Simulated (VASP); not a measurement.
# BeAu (P2_13) in VASP: further runs

BeAu is run at these levels: r2SCAN; tasks: single point.

All numbers are computed with VASP 6.6.1; they aren't measurements. Logs are shortened: lines on timing, memory, paths and dates and some standing lists are left out, and cuts for length are marked.

### Step 1. The cell of the first run

The structure is cubic, space group P2_13 (No. 198). Conventional cell: a = 4.590 Å, b = 4.590 Å, c = 4.590 Å, α = 90.00°, β = 90.00°, γ = 90.00°. Within 3.2 Å of Be (site symmetry 3) lie 7 Au at 2.45 to 2.46 Å and 6 Be at 2.84 Å. Within 3.2 Å of Au (site symmetry 3) lie 7 Be at 2.45 to 2.46 Å and 6 Au at 2.84 Å.

### Step 2. Single point, r2SCAN (12.09 Å³/atom)

File POSCAR:

```
BeAu
1.0
    4.5900695349      0.0000000000      0.0000000000
    0.0000000000      4.5900695349      0.0000000000
    0.0000000000      0.0000000000      4.5900695349
Be Au
4 4
Direct
    0.8462700271      0.8462700271      0.8462700271
    0.6537299729      0.1537299729      0.3462700271
    0.3462700271      0.6537299729      0.1537299729
    0.1537299729      0.3462700271      0.6537299729
    0.1549722178      0.1549722178      0.1549722178
    0.3450277822      0.8450277822      0.6549722178
    0.6549722178      0.3450277822      0.8450277822
    0.8450277822      0.6549722178      0.3450277822
```

File INCAR.step1:

```
ALGO = Normal ; EDIFF = 1E-4
ENCUT = 520 ; GGA = PE
ISMEAR = 0 ; LASPH = T
LCHARG = F ; LREAL = F
LWAVE = T ; NBANDS = 36
NELM = 60 ; PREC = Accurate
SIGMA = 0.1
```

File INCAR.step2:

```
ALGO = Normal ; EDIFF = 1E-7
ENCUT = 520 ; ISIF = 2
ISMEAR = 0 ; ISTART = 1
LASPH = T ; LCHARG = T
LELF = T ; LMIXTAU = T
LREAL = F ; LVHAR = T
LWAVE = F ; METAGGA = R2SCAN
NBANDS = 36 ; NELM = 60
PREC = Accurate ; SIGMA = 0.1
```

File KPOINTS:

```
k-points
0
Gamma
  8 8 8
```

Potentials or basis: VASP PAW PBE potentials, release 64 (Be, Au).

On the command line:

```console
> cat potpaw_PBE.64/Be/POTCAR potpaw_PBE.64/Au/POTCAR > POTCAR
> cp INCAR.step1 INCAR
> mpirun -np 1 vasp_std > vasp.out
> cp INCAR.step2 INCAR
> mpirun -np 1 vasp_std > vasp.out
```

OUTCAR:

```text
EDIFF = 1E-7
   ENCUT = 520
   ISIF = 2
   ISMEAR = 0
   ISTART = 1
   LASPH = T
   LREAL = F
   METAGGA = R2SCAN
   NELM = 60
   PREC = Accurate

 ion  position               nearest neighbor table
   1  0.846  0.846  0.846-   6 2.45   7 2.45   8 2.45   5 2.45   8 2.46   7 2.46   6 2.46
   2  0.654  0.154  0.346-   5 2.45   7 2.45   8 2.45   6 2.45   5 2.46   8 2.46   7 2.46
   3  0.346  0.654  0.154-   5 2.45   6 2.45   8 2.45   7 2.45   5 2.46   6 2.46   8 2.46
   4  0.154  0.346  0.654-   5 2.45   6 2.45   7 2.45   8 2.45   7 2.46   5 2.46   6 2.46
   5  0.155  0.155  0.155-   2 2.45   3 2.45   4 2.45   1 2.45   4 2.46   3 2.46   2 2.46   6 2.84
                             6 2.84   7 2.84   8 2.84   8 2.84   7 2.84
   6  0.345  0.845  0.655-   1 2.45   3 2.45   4 2.45   2 2.45   1 2.46   4 2.46   3 2.46   7 2.84
                             8 2.84   5 2.84   5 2.84   7 2.84   8 2.84
   7  0.655  0.345  0.845-   1 2.45   2 2.45   4 2.45   3 2.45   1 2.46   2 2.46   4 2.46   6 2.84
                             8 2.84   8 2.84   6 2.84   5 2.84   5 2.84
   8  0.845  0.655  0.345-   1 2.45   2 2.45   3 2.45   4 2.45   3 2.46   1 2.46   2 2.46   6 2.84
                             7 2.84   7 2.84   5 2.84   5 2.84   6 2.84

  LATTYP: Found a simple cubic cell.
 ALAT       =     4.5900695349

  Lattice vectors:

 A1 = (   4.5900695349,   0.0000000000,   0.0000000000)
 A2 = (   0.0000000000,   4.5900695349,   0.0000000000)
 A3 = (   0.0000000000,   0.0000000000,   4.5900695349)

Analysis of symmetry for initial positions (statically):
=====================================================================
 Subroutine PRICEL returns:
 Original cell was already a primitive cell.

 Routine SETGRP: Setting up the symmetry group for a
 simple cubic supercell.

 Subroutine GETGRP returns: Found 12 space group operations
 (whereof  3 operations were pure point group operations)
 out of a pool of 48 trial point group operations.

The static configuration has the point symmetry C_3 .
 The point group associated with its full space group is T   .

Analysis of symmetry for dynamics (positions and initial velocities):
=====================================================================
 Subroutine PRICEL returns:
 Original cell was already a primitive cell.

 Routine SETGRP: Setting up the symmetry group for a
 simple cubic supercell.

 Subroutine GETGRP returns: Found 12 space group operations
 (whereof  3 operations were pure point group operations)
 out of a pool of 48 trial point group operations.

The dynamic configuration has the point symmetry C_3 .
 The point group associated with its full space group is T   .

 Subroutine INISYM returns: Found 12 space group operations
 (whereof  3 operations are pure point group operations),
 and found     1 'primitive' translations

----------------------------------------------------------------------------------------

                                     Primitive cell

  volume of cell :      96.7070

  direct lattice vectors                    reciprocal lattice vectors
     4.590069535  0.000000000  0.000000000     0.217861623  0.000000000  0.000000000
     0.000000000  4.590069535  0.000000000     0.000000000  0.217861623  0.000000000
     0.000000000  0.000000000  4.590069535     0.000000000  0.000000000  0.217861623

  length of vectors
     4.590069535  4.590069535  4.590069535     0.217861623  0.217861623  0.217861623

  position of ions in fractional coordinates (direct lattice)
     0.846270027  0.846270027  0.846270027
     0.653729973  0.153729973  0.346270027
     0.346270027  0.653729973  0.153729973
     0.153729973  0.346270027  0.653729973
     0.154972218  0.154972218  0.154972218
     0.345027782  0.845027782  0.654972218
     0.654972218  0.345027782  0.845027782
     0.845027782  0.654972218  0.345027782

  ion indices of the primitive-cell ions
   primitive index   ion index
                 1           1
                 2           2
                 3           3
                 4           4
                 5           5
                 6           6
                 7           7
                 8           8

----------------------------------------------------------------------------------------

 KPOINTS: k-points

Automatic generation of k-mesh.
 Grid dimensions read from file:
 generate k-points for:    8    8    8

 Generating k-lattice:

  Cartesian coordinates                     Fractional coordinates (reciprocal lattice)
     0.027232703  0.000000000  0.000000000     0.125000000  0.000000000  0.000000000
     0.000000000  0.027232703  0.000000000     0.000000000  0.125000000  0.000000000
     0.000000000  0.000000000  0.027232703     0.000000000  0.000000000  0.125000000

  Length of vectors
     0.027232703  0.027232703  0.027232703

  Shift w.r.t. Gamma in fractional coordinates (k-lattice)
     0.000000000  0.000000000  0.000000000

 Subroutine IBZKPT returns following result:
 ===========================================

 Found     45 irreducible k-points:

 Following reciprocal coordinates:
            Coordinates               Weight
  0.000000  0.000000  0.000000      1.000000
  0.125000  0.000000  0.000000      6.000000
  0.250000  0.000000  0.000000      6.000000
  0.375000  0.000000  0.000000      6.000000
  0.500000  0.000000  0.000000      3.000000
  0.125000  0.125000  0.000000     12.000000
[... 16 lines left out ...]
  0.250000  0.125000  0.125000     24.000000
  0.375000  0.125000  0.125000     24.000000
 [... further k-points ...]
   k-points           NKPTS =     45   k-points in BZ     NKDIM =     45   number of bands    NBANDS=     36
   number of dos      NEDOS =    301   number of ions     NIONS =      8
   total plane-waves  NPLWV =  46656
   dimension x,y,z NGX =    36 NGY =   36 NGZ =   36
   dimension x,y,z NGXF=    72 NGYF=   72 NGZF=   72
   ions per type =               4   4
   NGX,Y,Z   is equivalent  to a cutoff of  13.04, 13.04, 13.04 a.u.
   NGXF,Y,Z  is equivalent  to a cutoff of  26.08, 26.08, 26.08 a.u.
 SYSTEM =  unknown system
   PREC   = accura    normal or accurate (medium, high low for compatibility)
   ISTART =      1    job   : 0-new  1-cont  2-samecut
   ICHARG =      0    charge: 1-file 2-atom 10-const
   ISPIN  =      1    spin polarized calculation?
   LNONCOLLINEAR =      F non collinear calculations
   LSORBIT =      F    spin-orbit coupling
   LASPH  =      T    aspherical Exc in radial PAW
   ENCUT  =  520.0 eV  38.22 Ry    6.18 a.u.   8.53  8.53  8.53*2*pi/ulx,y,z
   NELM   =     60;   NELMIN=  2; NELMDL=  0     # of ELM steps
   EDIFF  = 0.1E-06   stopping-criterion for ELM
   LREAL  =      F    real-space projection
   EDIFFG = 0.1E-05   stopping-criterion for IOM
   NSW    =      0    number of steps for IOM
   IBRION =     -1    ionic relax: 0-MD 1-quasi-New 2-CG
   NFREE  =      0    steps in history (QN), initial steepest desc. (CG)
   ISIF   =      2    stress and relaxation
   ISYM   =      2    0-nonsym 1-usesym 2-fastsym
   POTIM  = 0.5000    time-step for ionic-motion
   TEBEG  =    0.0;   TEEND  =   0.0 temperature during run
   PSTRESS=    0.0 pullay stress
   NELECT =      52.0000    total number of electrons
   NUPDOWN=      -1.0000    fix difference up-down
   EMIN   =  10.00;   EMAX   =-10.00  energy-range for DOS
   EFERMI =   0.00;   METHOD = LEGACY
   ISMEAR =     0;   SIGMA  =   0.10  broadening in eV -4-tet -1-fermi 0-gaus
   EFERMI_NEDOS =   21; number of points for ismear=-14 and -15
   IALGO  =     38    algorithm
   IMIX   =      4    mixing-type and parameters
     AMIX     =   0.40;   BMIX     =  1.00
     AMIX_MAG =   1.60;   BMIX_MAG =  1.00
  volume/ion in A,a.u.               =      12.09        81.58
  Fermi-wavevector in a.u.,A,eV,Ry     =   1.331241  2.515681 24.112280  1.772203
  Thomas-Fermi vector in A             =   2.460267
   LORBIT       =      0    0 simple, 1 ext, 2 COOP (PROOUT), +10 PAW based schemes
   METAGGA = R2SCAN    functional components
   LHFCALC =     F    Hartree Fock is set to
   AEXX    =    0.0000 exact exchange contribution
   IVDW    =     0    specifies the selected vdW correction
   LEPSILON=     F    determine dielectric tensor
   LRPA    =     F    only Hartree local field effects (RPA)
 non-spin polarized calculation
 Gauss-broadening in eV      SIGMA  =   0.10
  energy-cutoff  :      520.00
  volume of cell :       96.71
 maximum number of plane-waves:      2624
 NGX is ok and might be reduce to    36
   NGX = 17   NGY = 17   NGZ = 17

 number of electron      51.9999998 magnetization

 Free energy of the ion-electron system (eV)
  ---------------------------------------------------
  ext. energy  EPLUGINS =         0.00000000
  ---------------------------------------------------
  free energy    TOTEN  =      -220.64715675 eV

  energy without entropy =     -220.63978605  energy(sigma->0) =     -220.64347140

 E-fermi :   9.6816     XC(G=0): -13.2495

 val. band max:        9.6554993699   @ k =   0.1250   0.1250   0.0000
 cond. band min:       9.7292198008   @ k =   0.3750   0.3750   0.2500
 fundamental gap:      0.0737204309
 Fermi energy:         9.6816048693

 k-point     1 :       0.0000    0.0000    0.0000
  band No.  band energies     occupation
      1      -2.2018      2.00000
      2       1.5003      2.00000
      3       1.5003      2.00000
      4       1.5003      2.00000
      5       2.3553      2.00000
      6       2.3553      2.00000
[... 28 lines left out ...]
     35      15.7605      0.00000
     36      16.5641      0.00000

 k-point     2 :       0.1250    0.0000    0.0000
  band No.  band energies     occupation
      1      -2.0730      2.00000
      2       1.4153      2.00000
      3       1.5052      2.00000
      4       1.5213      2.00000
      5       2.2733      2.00000
      6       2.3002      2.00000
[... 28 lines left out ...]
     35      16.1642      0.00000
     36      16.7882      0.00000
[... 817 lines left out ...]
     35      16.4544      0.00000
     36      16.9737      0.00000

 k-point    24 :       0.3750    0.1250    0.1250
  band No.  band energies     occupation
      1      -0.8701      2.00000
      2       0.6438      2.00000
      3       1.4448      2.00000
      4       1.5389      2.00000
      5       2.0078      2.00000
      6       2.1847      2.00000
[... 28 lines left out ...]
     35      16.5123      0.00000
     36      17.7688      0.00000

 [... further k-points ...]

------------------------ aborting loop because EDIFF is reached ----------------------------------------

  FORCE on cell =-STRESS in cart. coord.  units (eV):
  Direction    XX          YY          ZZ          XY          YZ          ZX
  --------------------------------------------------------------------------------------
  -------------------------------------------------------------------------------------
  Total        7.0843443      7.0843443      7.0843443      0.0000000      0.0000000      0.0000000
  in kB      117.3687408    117.3687408    117.3687408      0.0000000      0.0000000      0.0000000
  external PRESSURE =     117.3687408 kB  Pullay stress =       0.0000000 kB

 VOLUME and BASIS-vectors are now :
 -----------------------------------------------------------------------------
  energy-cutoff  :      520.00
  volume of cell :       96.71
      direct lattice vectors                 reciprocal lattice vectors
     4.590069535  0.000000000  0.000000000     0.217861623  0.000000000  0.000000000
     0.000000000  4.590069535  0.000000000     0.000000000  0.217861623  0.000000000
     0.000000000  0.000000000  4.590069535     0.000000000  0.000000000  0.217861623

 POSITION                                       TOTAL-FORCE (eV/Angst)
 -----------------------------------------------------------------------------------
      3.88444      3.88444      3.88444        -0.001476     -0.001476     -0.001476
      3.00067      0.70563      1.58940         0.001476      0.001476     -0.001476
      1.58940      3.00067      0.70563        -0.001476      0.001476      0.001476
      0.70563      1.58940      3.00067         0.001476     -0.001476      0.001476
      0.71133      0.71133      0.71133         0.003261      0.003261      0.003261
      1.58370      3.87874      3.00637        -0.003261     -0.003261      0.003261
      3.00637      1.58370      3.87874         0.003261     -0.003261     -0.003261
      3.87874      3.00637      1.58370        -0.003261      0.003261     -0.003261
 -----------------------------------------------------------------------------------
    total drift:                                0.000000      0.000000      0.000000

  FREE ENERGIE OF THE ION-ELECTRON SYSTEM (eV)
  ---------------------------------------------------
  free  energy   TOTEN  =      -220.6471567506 eV

  energy  without entropy=     -220.6397860526  energy(sigma->0) =     -220.64347140
```

Run time: 3.4 min. Hardware: 1 thread of Intel Xeon 6975P-C (Granite Rapids), shared host; peak memory 0.3 GiB.

Results:

- Free energy: -220.6472 eV
- Pressure: 11.7 GPa
- Largest force: 0.006 eV/Å
- Band gap on the k mesh: zero (bands 26 and 27 overlap by 2.15 eV)

Forces on the atoms (eV/Å):
```
Be  -0.001 -0.001 -0.001
Be   0.001  0.001 -0.001
Be  -0.001  0.001  0.001
Be   0.001 -0.001  0.001
Au   0.003  0.003  0.003
Au  -0.003 -0.003  0.003
Au   0.003 -0.003 -0.003
Au  -0.003  0.003 -0.003
```

Levels at points of the mesh, in eV from the Fermi level:
```csv
k point,band 22,band 23,band 24,band 25,band 26,band 27,band 28,band 29,band 30,band 31
"(0.00, 0.00, 0.00)",-2.51,-2.51,-2.51,-0.45,-0.45,-0.45,4.80,4.80,5.21,5.21
"(0.50, 0.00, 0.00)",-3.77,-2.07,-2.07,-0.48,-0.48,1.22,1.22,3.31,3.31,5.87
"(0.50, 0.50, 0.00)",-4.10,-3.83,-3.83,0.33,0.33,1.32,1.32,3.99,3.99,4.46
"(0.50, 0.50, 0.50)",-3.79,-3.79,-3.79,-1.82,-1.82,-1.82,-1.82,7.74,7.74,7.74
```

Caveat: the cell stands under pressure; the PAW data sets were made with another functional, which shifts forces and pressure a little; spin-orbit coupling is left out, which moves the levels of the heavy elements.

### Step 3. Single point, r2SCAN (12.47 Å³/atom)

This run uses another cell than the first one, of 12.47 Å³/atom.

File POSCAR:

```
BeAu
1.0
    4.6383896072      0.0000000000      0.0000000000
    0.0000000000      4.6383896072      0.0000000000
    0.0000000000      0.0000000000      4.6383896072
Be Au
4 4
Direct
    0.8460559828      0.8460559828      0.8460559828
    0.6539440172      0.1539440172      0.3460559828
    0.3460559828      0.6539440172      0.1539440172
    0.1539440172      0.3460559828      0.6539440172
    0.1540804325      0.1540804325      0.1540804325
    0.3459195675      0.8459195675      0.6540804325
    0.6540804325      0.3459195675      0.8459195675
    0.8459195675      0.6540804325      0.3459195675
```

File INCAR.step1:

```
ALGO = Normal ; EDIFF = 1E-4
ENCUT = 520 ; GGA = PE
ISMEAR = 0 ; LASPH = True
LCHARG = False ; LREAL = False
LWAVE = True ; NBANDS = 36
NELM = 60 ; PREC = Accurate
SIGMA = 0.1
```

File INCAR.step2:

```
ALGO = Normal ; EDIFF = 1E-6
ENCUT = 520 ; ISIF = 2
ISMEAR = 0 ; ISTART = 1
LASPH = True ; LCHARG = False
LMIXTAU = True ; LREAL = False
LWAVE = False ; METAGGA = R2SCAN
NBANDS = 36 ; NELM = 60
PREC = Accurate ; SIGMA = 0.1
```

KPOINTS is that of step 2.

Potentials or basis: VASP PAW PBE potentials, release 64 (Be, Au).

On the command line:

```console
> cat potpaw_PBE.64/Be/POTCAR potpaw_PBE.64/Au/POTCAR > POTCAR
> cp INCAR.step1 INCAR
> mpirun -np 1 vasp_std > vasp.out
> cp INCAR.step2 INCAR
> mpirun -np 1 vasp_std > vasp.out
```

Run time: 2.9 min. Hardware: 1 thread of Intel Xeon 6975P-C (Granite Rapids), shared host; peak memory 0.3 GiB.

The run converged. Its results:

```yaml
Free_energy: -220.8116 eV
Pressure: 5.4 GPa
Largest_force: 0.015 eV/Å
Band_gap_on_the_k_mesh: zero (bands 26 and 27 overlap by 2.15 eV)
```

Forces in eV/Å, atoms in the order of the input:
```
Be   0.002  0.002  0.002
Be  -0.002 -0.002  0.002
Be   0.002 -0.002 -0.002
Be  -0.002  0.002 -0.002
Au   0.009  0.009  0.009
Au  -0.009 -0.009  0.009
Au   0.009 -0.009 -0.009
Au  -0.009  0.009 -0.009
```

Levels at points of the mesh, in eV from the Fermi level:
```tsv
k point	band 22	band 23	band 24	band 25	band 26	band 27	band 28	band 29	band 30	band 31
(0.00, 0.00, 0.00)	-2.46	-2.46	-2.46	-0.45	-0.45	-0.45	4.72	4.72	5.10	5.10
(0.50, 0.00, 0.00)	-3.71	-1.99	-1.99	-0.47	-0.47	1.15	1.15	3.17	3.17	5.78
(0.50, 0.50, 0.00)	-4.03	-3.77	-3.77	0.35	0.35	1.29	1.29	3.84	3.84	4.31
(0.50, 0.50, 0.50)	-3.72	-3.72	-3.72	-1.81	-1.81	-1.81	-1.81	7.60	7.60	7.60
```

Caveat: the cell stands under pressure; the PAW data sets were made with another functional, which shifts forces and pressure a little; spin-orbit coupling is left out, which moves the levels of the heavy elements.

The gap in the log of VASP goes by the Fermi energy; the results here count the filled bands.